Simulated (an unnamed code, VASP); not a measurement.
# ScPd in two plane-wave programs

Wanted: the spread between two codes on one cell, functional and k mesh. The cell is taken from a series of runs on this material, whose earlier steps may have relaxed, scaled, displaced or heated it; both programs get it as it stands.

Method: plane waves, with VASP 6.6.1 beside it; PBEsol, in the unnamed code.

## Step 1: The starting structure

Symmetry: Pm-3m, No. 221, cubic system. Conventional cell: a = 3.268 Å, b = 3.268 Å, c = 3.268 Å, α = 90.00°, β = 90.00°, γ = 90.00°. Sc has 8 Pd at 2.83 Å nearest. Nearest to Pd lie 8 Sc at 2.83 Å. Farther neighbours are not listed.

## Step 2: VASP: relaxation of cell and atoms, PBEsol

The relaxed volume is the usual yardstick between codes: in a stiff, nearly cubic crystal its relative difference is about their pressure difference at one cell divided by the bulk modulus.

Lines of VASP's logs that name or quote its potential files are left out.

The input, INCAR:

```
SYSTEM = ScPd
PREC = Accurate
ENCUT = 500
EDIFF = 1E-07
NELM = 120
ISMEAR = 1
SIGMA = 0.2
LREAL = .FALSE.
ALGO = Normal
GGA = PS
NBANDS = 16
LASPH = .TRUE.
LORBIT = 11
LWAVE = .FALSE.
LCHARG = .FALSE.
ISIF = 3
IBRION = 2
NSW = 80
EDIFFG = -0.005
GGA_COMPAT = .FALSE.
NELMIN = 4
KPAR = 2
```

The input, POSCAR:

```
ScPd
1.0
    3.2677560000      0.0000000000      0.0000000000
    0.0000000000      3.2677560000      0.0000000000
    0.0000000000      0.0000000000      3.2677560000
Sc Pd
1 1
Direct
    0.5000000000      0.5000000000      0.5000000000
    0.0000000000      0.0000000000      0.0000000000
```

The input, KPOINTS:

```
Automatic mesh
0
Gamma
12 12 12
0 0 0
```

Potentials, in the order of the species: Sc_sv and Pd (PBE family, release 64).

Launch:

```sh
> mpirun -np 2 vasp_std
```

Numbers of over 12 decimals in the logs are rounded to 6 here.

Log:

```text
[banner, memory and clock lines left out]
running    2 mpi-ranks, on    1 nodes
 distrk:  each k-point on    1 cores,    2 groups
 distr:  one band on    1 cores,    1 groups

 POSCAR found type information on POSCAR ScPd
 POSCAR found :  2 types and       2 ions
|                                                                             |
|               ----> ADVICE to this user running VASP <----                  |
|                                                                             |
|     You enforced a specific xc type in the INCAR file but a different       |
|     [... a line on the potential file left out ...]
|     I HOPE YOU KNOW WHAT YOU ARE DOING!                                     |
|                                                                             |

 LDA part: xc-table for (Slater+PW92), standard interpolation
 POSCAR, INCAR and KPOINTS ok, starting setup
 FFT: planning ... GRIDC
 FFT: planning ... GRID_SOFT
 FFT: planning ... GRID
 WAVECAR not read
 entering main loop
       N       E                     dE             d eps       ncg     rms          rms(c)
DAV:   1     0.195157870462E+03    0.19516E+03   -0.10151E+04  2712   0.131E+03
DAV:   2    -0.655401224813E+01   -0.20171E+03   -0.19727E+03  2832   0.394E+02
DAV:   3    -0.156906973788E+02   -0.91367E+01   -0.89441E+01  3688   0.883E+01
DAV:   4    -0.158247575837E+02   -0.13406E+00   -0.13398E+00  3032   0.114E+01
DAV:   5    -0.158307121744E+02   -0.59546E-02   -0.59545E-02  3944   0.229E+00    0.881E+00
DAV:   6    -0.145491548026E+02    0.12816E+01   -0.25468E+00  3728   0.212E+01    0.342E+00
DAV:   7    -0.143704641135E+02    0.17869E+00   -0.86082E-01  3504   0.878E+00    0.104E+00
DAV:   8    -0.143507134654E+02    0.19751E-01   -0.97507E-02  4216   0.304E+00    0.586E-01
DAV:   9    -0.143461263467E+02    0.45871E-02   -0.30489E-02  3344   0.274E+00    0.284E-01
DAV:  10    -0.143447893842E+02    0.13370E-02   -0.94206E-03  3520   0.134E+00    0.594E-02
DAV:  11    -0.143447114580E+02    0.77926E-04   -0.48024E-04  3840   0.288E-01    0.106E-02
DAV:  12    -0.143447110895E+02    0.36857E-06   -0.11409E-05  3304   0.339E-02    0.299E-03
DAV:  13    -0.143447111625E+02   -0.73054E-07   -0.83388E-07  3752   0.907E-03
   1 F= -.14344711E+02 E0= -.14344558E+02  d E =-.143447E+02
 curvature:   0.00 expect dE= 0.000E+00 dE for cont linesearch  0.000E+00
 trial: gam= 0.00000 g(F)=  0.000E+00 g(S)=  0.181E-03 ort = 0.000E+00 (trialstep = 0.100E+01)
 search vector abs. value=  0.181E-03
 bond charge predicted
       N       E                     dE             d eps       ncg     rms          rms(c)
DAV:   1    -0.143480001536E+02   -0.32891E-02   -0.70486E-02  2704   0.321E+00    0.413E-01
DAV:   2    -0.143456340534E+02    0.23661E-02   -0.19573E-02  2736   0.123E+00    0.217E-01
DAV:   3    -0.143447845858E+02    0.84947E-03   -0.47434E-03  4056   0.836E-01    0.673E-02
DAV:   4    -0.143446976908E+02    0.86895E-04   -0.29968E-04  3184   0.161E-01    0.320E-02
DAV:   5    -0.143446941738E+02    0.35170E-05   -0.23583E-05  2784   0.403E-02    0.590E-03
DAV:   6    -0.143446936786E+02    0.49512E-06   -0.24175E-06  3856   0.147E-02    0.147E-03
DAV:   7    -0.143446938087E+02   -0.13004E-06   -0.32751E-08  1456   0.159E-03    0.319E-04
DAV:   8    -0.143446938417E+02   -0.33029E-07   -0.53827E-09  1368   0.767E-04
   2 F= -.14344694E+02 E0= -.14344544E+02  d E =0.173208E-04
 trial-energy change:    0.000017  1 .order    0.000005   -0.000181    0.000191
 step:   0.4382(harm=  0.4856)  dis= 0.00000  next Energy=   -14.344750 (dE=-0.386E-04)
 bond charge predicted
       N       E                     dE             d eps       ncg     rms          rms(c)
DAV:   1    -0.143457916979E+02   -0.10979E-02   -0.22274E-02  2704   0.180E+00    0.233E-01
DAV:   2    -0.143450426095E+02    0.74909E-03   -0.63224E-03  2736   0.698E-01    0.122E-01
DAV:   3    -0.143447696462E+02    0.27296E-03   -0.14850E-03  4056   0.466E-01    0.369E-02
DAV:   4    -0.143447452324E+02    0.24414E-04   -0.89506E-05  3360   0.892E-02    0.178E-02
DAV:   5    -0.143447470082E+02   -0.17758E-05   -0.70861E-06  2768   0.218E-02    0.329E-03
DAV:   6    -0.143447470642E+02   -0.56032E-07   -0.75937E-07  3480   0.833E-03
   3 F= -.14344747E+02 E0= -.14344595E+02  d E =-.359017E-04
 curvature:  -0.24 expect dE=-0.679E-08 dE for cont linesearch -0.679E-08
 trial: gam=-0.01234 g(F)=  0.172E-65 g(S)=  0.282E-07 ort = 0.226E-05 (trialstep = 0.888E+00)
 search vector abs. value=  0.104E-09
 reached required accuracy - stopping structural energy minimisation
```

OUTCAR, selected parts (step 2):

```text
ion  position               nearest neighbor table
   1  0.500  0.500  0.500-   2 2.83   2 2.83   2 2.83   2 2.83   2 2.83   2 2.83   2 2.83   2 2.83

  LATTYP: Found a simple cubic cell.
 ALAT       =     3.2677560000

 Subroutine GETGRP returns: Found 48 space group operations
 (whereof 48 operations were pure point group operations)

The static configuration has the point symmetry O_h .

 Found     84 irreducible k-points:

   k-points           NKPTS =     84   k-points in BZ     NKDIM =     84   number of bands    NBANDS=     16

   dimension x,y,z NGX =    24 NGY =   24 NGZ =   24
   dimension x,y,z NGXF=    48 NGYF=   48 NGZF=   48

   ENCUT  =  500.0 eV  36.75 Ry    6.06 a.u.   5.96  5.96  5.96*2*pi/ulx,y,z

   NELECT =      21.0000    total number of electrons

 k-points in reciprocal lattice and weights: Automatic mesh
   0.00000000  0.00000000  0.00000000       0.001
   0.08333333  0.00000000  0.00000000       0.003
   0.16666667  0.00000000  0.00000000       0.003
   0.25000000  0.00000000  0.00000000       0.003
   0.33333333  0.00000000  0.00000000       0.003
   0.41666667  0.00000000  0.00000000       0.003
   0.50000000  0.00000000  0.00000000       0.002
   0.08333333  0.08333333  0.00000000       0.007
   0.16666667  0.08333333  0.00000000       0.014
[...]
0.50000000  0.50000000  0.41666667       0.003
   0.50000000  0.50000000  0.50000000       0.001

 average (electrostatic) potential at core
       1 -43.6794       2 -73.5333

 E-fermi :   7.4299

 k-point     1 :       0.0000    0.0000    0.0000
  band No.  band energies     occupation
    ...
      6       2.6639      2.00000
      7       2.6639      2.00000
      8       4.5479      2.00000
      9       4.5479      2.00000
     10       4.5479      2.00000
     11       8.6120     -0.00000
     12       8.6120     -0.00000
     13      10.7543     -0.00000
     14      10.7543     -0.00000
     15      10.7543     -0.00000
    ...

 k-point     2 :       0.0833    0.0000    0.0000
  band No.  band energies     occupation
    ...
      6       2.7047      2.00000
      7       2.7318      2.00000
      8       4.5271      2.00000
      9       4.5271      2.00000
     10       4.5658      2.00000
     11       8.5415     -0.00000
     12       8.6305     -0.00000
     13      10.5421     -0.00000
     14      10.5421     -0.00000
     15      10.7208     -0.00000
    ...

 k-point     3 :       0.1667    0.0000    0.0000
  band No.  band energies     occupation
    ...
      6       2.8211      2.00000
      7       2.9242      2.00000
      8       4.4714      2.00000
      9       4.4714      2.00000
     10       4.6157      2.00000
     11       8.3442     -0.00000
     12       8.6437     -0.00000
     13      10.0657     -0.00000
     14      10.0657     -0.00000
     15      10.6287     -0.00000
    ...

  Total        0.0006245      0.0006245      0.0006245     -0.0000000     -0.0000000     -0.0000000
  in kB        0.0286283      0.0286283      0.0286283     -0.0000000     -0.0000000     -0.0000000
  external PRESSURE =       0.0286283 kB  Pullay stress =       0.0000000 kB

  energy-cutoff  :      500.00
  volume of cell :       34.95
      direct lattice vectors                 reciprocal lattice vectors
     3.269482030 -0.000000000  0.000000000     0.305858846  0.000000000 -0.000000000
    -0.000000000  3.269482030 -0.000000000     0.000000000  0.305858846 -0.000000000
     0.000000000  0.000000000  3.269482030    -0.000000000  0.000000000  0.305858846

 POSITION                                       TOTAL-FORCE (eV/Angst)
 -----------------------------------------------------------------------------------
      1.63474      1.63474      1.63474        -0.000000      0.000000      0.000000
      0.00000      0.00000      0.00000         0.000000     -0.000000      0.000000
 -----------------------------------------------------------------------------------
    total drift:                                0.000000      0.000000     -0.000000

  FREE ENERGIE OF THE ION-ELECTRON SYSTEM (eV)
  ---------------------------------------------------
  free  energy   TOTEN  =       -14.3447470642 eV

  energy  without entropy=      -14.3442908972  energy(sigma->0) =      -14.34459501

 reached required accuracy - stopping structural energy minimisation

 total charge
# of ion       s       p       d       tot
------------------------------------------
    1        2.266   6.174   0.996   9.436
    2        0.615   0.430   8.489   9.534
--------------------------------------------------
tot          2.881   6.604   9.485  18.970

[... 3 further parts left out ...]
```

## Step 3: unnamed code: relaxation of cell and atoms, PBEsol

The unnamed code runs on its PAW soft_1 files.

The same cell, functional, mesh and smearing now go to the unnamed code, which takes its cutoff from its data sets.

The input, input.yaml:

```yaml
crystal:
  lattice:
    - [3.2677561971, 0.0, 0.0]
    - [0.0, 3.2677561971, 0.0]
    - [0.0, 0.0, 3.2677561971]
  atoms:
    - { symbol: Sc, position: [0.5, 0.5, 0.5] }
    - { symbol: Pd, position: [0.0, 0.0, 0.0] }
kpoints:
  mp_grid: { grid: [12, 12, 12] }
hamiltonian:
  xc: pbesol
  pseudopotentials: { kind: paw, paw: { folder: soft_1 }, xc_functional: pbe }
scf:
  occupations: { method: methfessel_paxton, width: 0.2 }
output:
  forces: true
  stress: true
  eigenvalues: true
  write_density: true
  write_potential: true
  elf: true
  volumetric_format: npy
relax:
  adjacent_minimum: "off"
  f_tol: 0.001
  max_steps: 60
  cell: { stress_tol: 0.01 }
```

Launch:

```sh
> dft run input.yaml --threads 4 --pin off --max-ram 10240MiB --backend cpu --events-out ev --progress --plain --runs-dir out
```

Log:

```text
Engine: dft, x86_64-unknown-linux-gnu
Pseudopotentials: kind: paw
Pseudopotential: Sc, paw, valence charge 11, recommended cutoff 420 eV (normal), soft_1/Sc.paw
Pseudopotential: Pd, paw, valence charge 18, recommended cutoff 420 eV (normal), soft_1/Pd.paw
Functional definition: PBEsol
  exchange = pbesol_x
  correlation = pbesol_c
Crystal: 2 atoms, lattice volume = 34.894 Å³
Basis set: ecut = 420 eV, 691 PW (Γ), exchange–correlation on 48×48×48 points (8 copies of the dense FFT grid, shifted against one another)
Bands: 19, of which v1, the nominal top of the filled ones, is band 15 counted from 1 (14 counted from 0)
Symmetry: 48 space group operations
Space group: Pm-3m (ITA 221), of the structure as read, at distance tolerance 3.3e-5 Å
k-points: 84 of 1728
Non-local potential: Sc, projectors of the file, l = 0: 3, l = 1: 2, l = 2: 3, l = 3: 1
Non-local potential: Pd, projectors of the file, l = 0: 2, l = 1: 2, l = 2: 2, l = 3: 1
PAW form: soft (Blöchl's): semilocal exchange-correlation on the pseudo side does not see the compensation charge
PAW frozen core: Sc, regenerated for the run's functional, and the local potential with it (the file was generated under x = pbe(κ = 0.804, μ = 0.219515), c = pbe(β = 0.066725))
PAW frozen core: Pd, regenerated for the run's functional, and the local potential with it (the file was generated under x = pbe(κ = 0.804, μ = 0.219515), c = pbe(β = 0.066725))
PAW one-centre angular grid: Sc, 590 points (default); XC on 64 Gauss nodes
PAW one-centre angular grid: Pd, 590 points (default); XC on 64 Gauss nodes
Initial density: superposition of atomic densities (chi_scale 0.1, normalization cell, long waves kept (reshape's long-wave potential 0.00 eV rms))
Initial wavefunctions: pseudopotential atomic-orbital guess
Functional: x = pbesol(κ = 0.804, μ = 0.123457), c = pbesol(β = 0.046)
SCF iter   1: F=—  HF=-9034.291953 eV  |F-HF|=—  |Δ(HF+E_count)|=         —  Δρ=5.75e-1  dr2=2.03e2  ethr=3.10e-3  ⟨swp⟩=4.6  Hψ=5967  notcnv=0
preconditioner: auto → none  [metal: Δε(μ)=0.007 eV  Ē_g=3.856 eV  σ=0.200 eV  W_gap=0.03  n_scr=6 (ndim 8)  ℏωp=22.7 eV  f_vac=0.000  D(μ)=2.94/eV (n_scr^D=32)  sad-step TF]
SCF iter   2: F=—  HF=-9026.328275 eV  |F-HF|=—  |Δ(HF+E_count)|=    7.96e0  S|Δr|=    0.00e0  Δρ=4.10e-1  dr2=1.07e2  ethr=3.10e-3  ⟨swp⟩=2.0  Hψ=3868  notcnv=0
SCF iter   3: F=—  HF=-9020.363830 eV  |F-HF|=—  |Δ(HF+E_count)|=    5.96e0  S|Δr|=    0.00e0  Δρ=9.00e-2  dr2=4.02e0  ethr=3.10e-3  ⟨swp⟩=3.0  Hψ=4170  notcnv=0
SCF iter   4: F=—  HF=-9019.962716 eV  |F-HF|=—  |Δ(HF+E_count)|=   4.01e-1  S|Δr|=    0.00e0  Δρ=3.18e-2  dr2=5.41e-1  ethr=3.10e-3  ⟨swp⟩=2.3  Hψ=3164  notcnv=0
SCF iter   5: F=—  HF=-9019.893498 eV  |F-HF|=—  |Δ(HF+E_count)|=   6.92e-2  S|Δr|=    0.00e0  Δρ=2.21e-2  dr2=1.56e-1  ethr=1.87e-3  ⟨swp⟩=2.2  Hψ=2472  notcnv=0
SCF iter   6: F=—  HF=-9019.874027 eV  |F-HF|=—  |Δ(HF+E_count)|=   1.95e-2  S|Δr|=    0.00e0  Δρ=7.80e-3  dr2=3.85e-2  ethr=5.39e-4  ⟨swp⟩=2.1  Hψ=2150  notcnv=0
SCF iter   7: F=—  HF=-9019.868848 eV  |F-HF|=—  |Δ(HF+E_count)|=   5.18e-3  S|Δr|=    0.00e0  Δρ=3.48e-3  dr2=7.54e-3  ethr=1.33e-4  ⟨swp⟩=1.2  Hψ=1829  notcnv=0
SCF iter   8: F=—  HF=-9019.867634 eV  |F-HF|=—  |Δ(HF+E_count)|=   1.21e-3  S|Δr|=    0.00e0  Δρ=7.93e-4  dr2=4.24e-4  ethr=2.60e-5  ⟨swp⟩=1.5  Hψ=1787  notcnv=0  defer=2
SCF iter   9: F=—  HF=-9019.867566 eV  |F-HF|=—  |Δ(HF+E_count)|=   6.87e-5  S|Δr|=    0.00e0  Δρ=1.06e-4  dr2=7.31e-6  ethr=1.46e-6  ⟨swp⟩=1.8  Hψ=1828  notcnv=0  defer=2
SCF iter  10: F=—  HF=-9019.867574 eV  |F-HF|=—  |Δ(HF+E_count)|=   8.72e-6  S|Δr|=    0.00e0  Δρ=4.79e-6  dr2=9.86e-9  ethr=3.45e-10  ⟨swp⟩=6.7  Hψ=10474  notcnv=0
SCF iter  11: F=-9019.867574 eV  HF=-9019.867574 eV  |F-HF|=9.09e-12  |Δ(HF+E_count)|=   2.76e-9  S|Δr|=    0.00e0  Δρ=1.74e-7  dr2=1.43e-11  ethr=3.40e-11  ⟨swp⟩=4.2  Hψ=7971  notcnv=0
SCF 1 converged in 11 iterations: F = -9019.867574 eV  dr2 = 1.43e-11
  greatest PAW one-centre occupation: 0.999 electrons in one spin orbital (limit 2), on the Pd atom at site 1 (counted from 0), in its partial waves of l = 0
relax step   1: F+E_penalty+E_count = -9019.86757446 eV  Δ(F+E_penalty+E_count) = +0.000e0 eV  max|allowed force component| = 8.447e-30 eV/Å  Δτ_max = 0.0000 Å  P = +0.018 GPa  Ω = 34.894 Å³  (11 SCF iters, dr2 threshold 1.00e-7 eV, accepted)
[...]
relax step   2: F+E_penalty+E_count = -9019.86757280 eV  Δ(F+E_penalty+E_count) = +1.664e-6 eV  max|allowed force component| = 1.150e-30 eV/Å  Δτ_max = 0.0000 Å  P = -0.024 GPa  Ω = 34.906 Å³  energy of the carried Pulay correction = -1.430e-6 eV  (4 SCF iters, dr2 threshold 8.30e-10 eV, rejected (line search))
[...]
relax step   3: F+E_penalty+E_count = -9019.86757415 eV  Δ(F+E_penalty+E_count) = +3.186e-7 eV  max|allowed force component| = 1.611e-30 eV/Å  Δτ_max = 0.0000 Å  P = -0.000 GPa  Ω = 34.899 Å³  energy of the carried Pulay correction = -6.101e-7 eV  (6 SCF iters, accepted)
[...]
relax step   4: F+E_penalty+E_count = -9019.86757594 eV  Δ(F+E_penalty+E_count) = -1.795e-6 eV  max|allowed force component| = 1.643e-30 eV/Å  Δτ_max = 0.0000 Å  P = -0.000 GPa  Ω = 34.899 Å³  stress off target by 1.44e-4 GPa  SCF on the basis re-selected at this cell (its energy is not comparable with the rows above)  (4 SCF iters)
basis re-selected at this cell: Δ(F+E_penalty+E_count) = -1.795e-6 eV, ΔP = -0.000 GPa vs the last step (what re-selecting the basis moved, of the pressure what is left beyond the Pulay correction that the steps carried, after the strain that the cell walked since its last selection, with what the two solves' SCF thresholds leave and, on support functions, any second-order correction that the steps lacked; it is no m [...]
SCF converged after 4 iterations
Stability not checked: this state was not tested for a lower state beside it, because cold or Methfessel-Paxton smearing, or corrected tetrahedra, fill the levels in a way that the test cannot read (fill_not_monotonic; see scf.lower_state_search)
Free energy (F): -9019.867576 eV
Harris-Foulkes:  -9019.867576 eV  (|F-HF|=1.82e-12)
Internal energy: -9019.867118 eV  (E = F + TS)
E sigma→0 (E₀):  -9019.867461 eV
Entropy (-TS):   -0.000458 eV (-0.229 meV/atom)
Fermi energy:    15.444463 eV
--- Per-component energies (eV) ---
  E_band       = -337.116799
  E_kinetic    = 657.537267
  E_local      = -2920.629073  (includes V_loc(G=0)·N_el)
  E_nonlocal   = 513.484961
  E_hartree    = 1146.458080
  E_xc         = -224.262925
  E_vxc        = -281.786604  (∫ρ·V_xc dr)
  E_paw        = -4711.494032  (= ΣΔE_a)
  E_vpaw       = -598.639803  (= ΣTr[D̂ρ^β])
  E_aug_tail   = 0.000261  (compensation charges beyond the density's cutoff)
  E_ewald      = -3481.393207
  E_core_change = 0.431550  (= ΣΔE_core)
  E_smearing   = -0.000458  (= −TS)
  E_closure    = 0.000000  (closes the sum)
  Σ components = -9019.867576   (vs F -9019.867576, Δ=0.00e0)
--- Forces (eV/Å), atoms counted from 1 ---
  atom   1  Sc     0.00000000    -0.00000000     0.00000000
  atom   2  Pd    -0.00000000    -0.00000000    -0.00000000
  max |Σ_I F_I| component: 3.02e-30 eV/Å
--- Stress (GPa, compression-positive) ---
       -0.000144      -0.000000       0.000000
       -0.000000      -0.000144       0.000000
        0.000000       0.000000      -0.000144
  P = ⅓ Tr σ = -0.0001 GPa (-0.001 kbar)
--- Band table (eV; the first three rows and the last of 84) ---
  k-point 0: bands = [... 11 lower, 12.5606, 12.5606, 12.5606, 16.6320, 16.6320, 18.7795, 18.7795, 18.7795]
  k-point 1: bands = [... 11 lower, 12.5396, 12.5396, 12.5784, 16.5613, 16.6506, 18.5657, 18.5657, 18.7459]
  k-point 2: bands = [... 11 lower, 12.4831, 12.4831, 12.6279, 16.3632, 16.6637, 18.0871, 18.0871, 18.6535]
  k-point 83: bands = [... 11 lower, 13.5017, 13.5017, 14.2797, 14.2797, 14.2797, 19.1822, 19.1822, 21.1692]
--- Relaxed structure (3 steps of the walk, 2 accepted, 1 SCFs on fresh bases) ---
  F+E_penalty+E_count = -9019.86757594 eV   max|allowed force component| = 1.643e-30 eV/Å   (the final SCF, on the basis selected at the relaxed cell)
  cell:  # Å, volume = 34.8990 Å³
    - [3.267916, 0, 0.0]
    - [0, 3.267916, 0.0]
    - [0.0, 0.0, 3.267916]
  atoms:
    - { symbol: Sc, position: [0.5, 0.5, 0.5] }
    - { symbol: Pd, position: [0, 0, 0.0] }
```

Run time: 1.4 s. Hardware: 4 threads of AMD EPYC 9R45 (Zen 5), shared host; peak memory 0.46 GiB.

## Step 4: Comparison

Known differences besides the potentials themselves: the data sets hold 29 valence electrons in the unnamed code (on its PAW soft_1 files) and 21 in VASP; the cutoff is 420 eV in the unnamed code and 500 eV in VASP; the unnamed code makes its cores anew for this functional, VASP keeps those of its PBE data sets; the unnamed code adds a Pulay correction to the stress that steers its cell, VASP none. Total energies have different zeros and are not compared.

Compared:

| quantity | unnamed code | VASP | difference |
| --- | --- | --- | --- |
| volume (Å³) | 34.90 | 34.95 | -0.14 % |
| edge a after relaxation, in the typed setting (Å) | 3.268 | 3.269 | -0.05 % |

(Continued in part 2 of 2.)

[Lines on the potential files, build, host, timing and source positions are cut from VASP's logs without a mark.]

[Logs are printed without paths, hosts, clocks, repeated set-up lines and the standing remarks that a program may print on its own settings, such as how far it seeks lower states.]

[Hosts, paths, dates, database ids (printed as entryN), source tags and the programs' standing remarks are cut or masked in the printed files.]

[VASP runs that did not converge can be left out without a line of their own.]
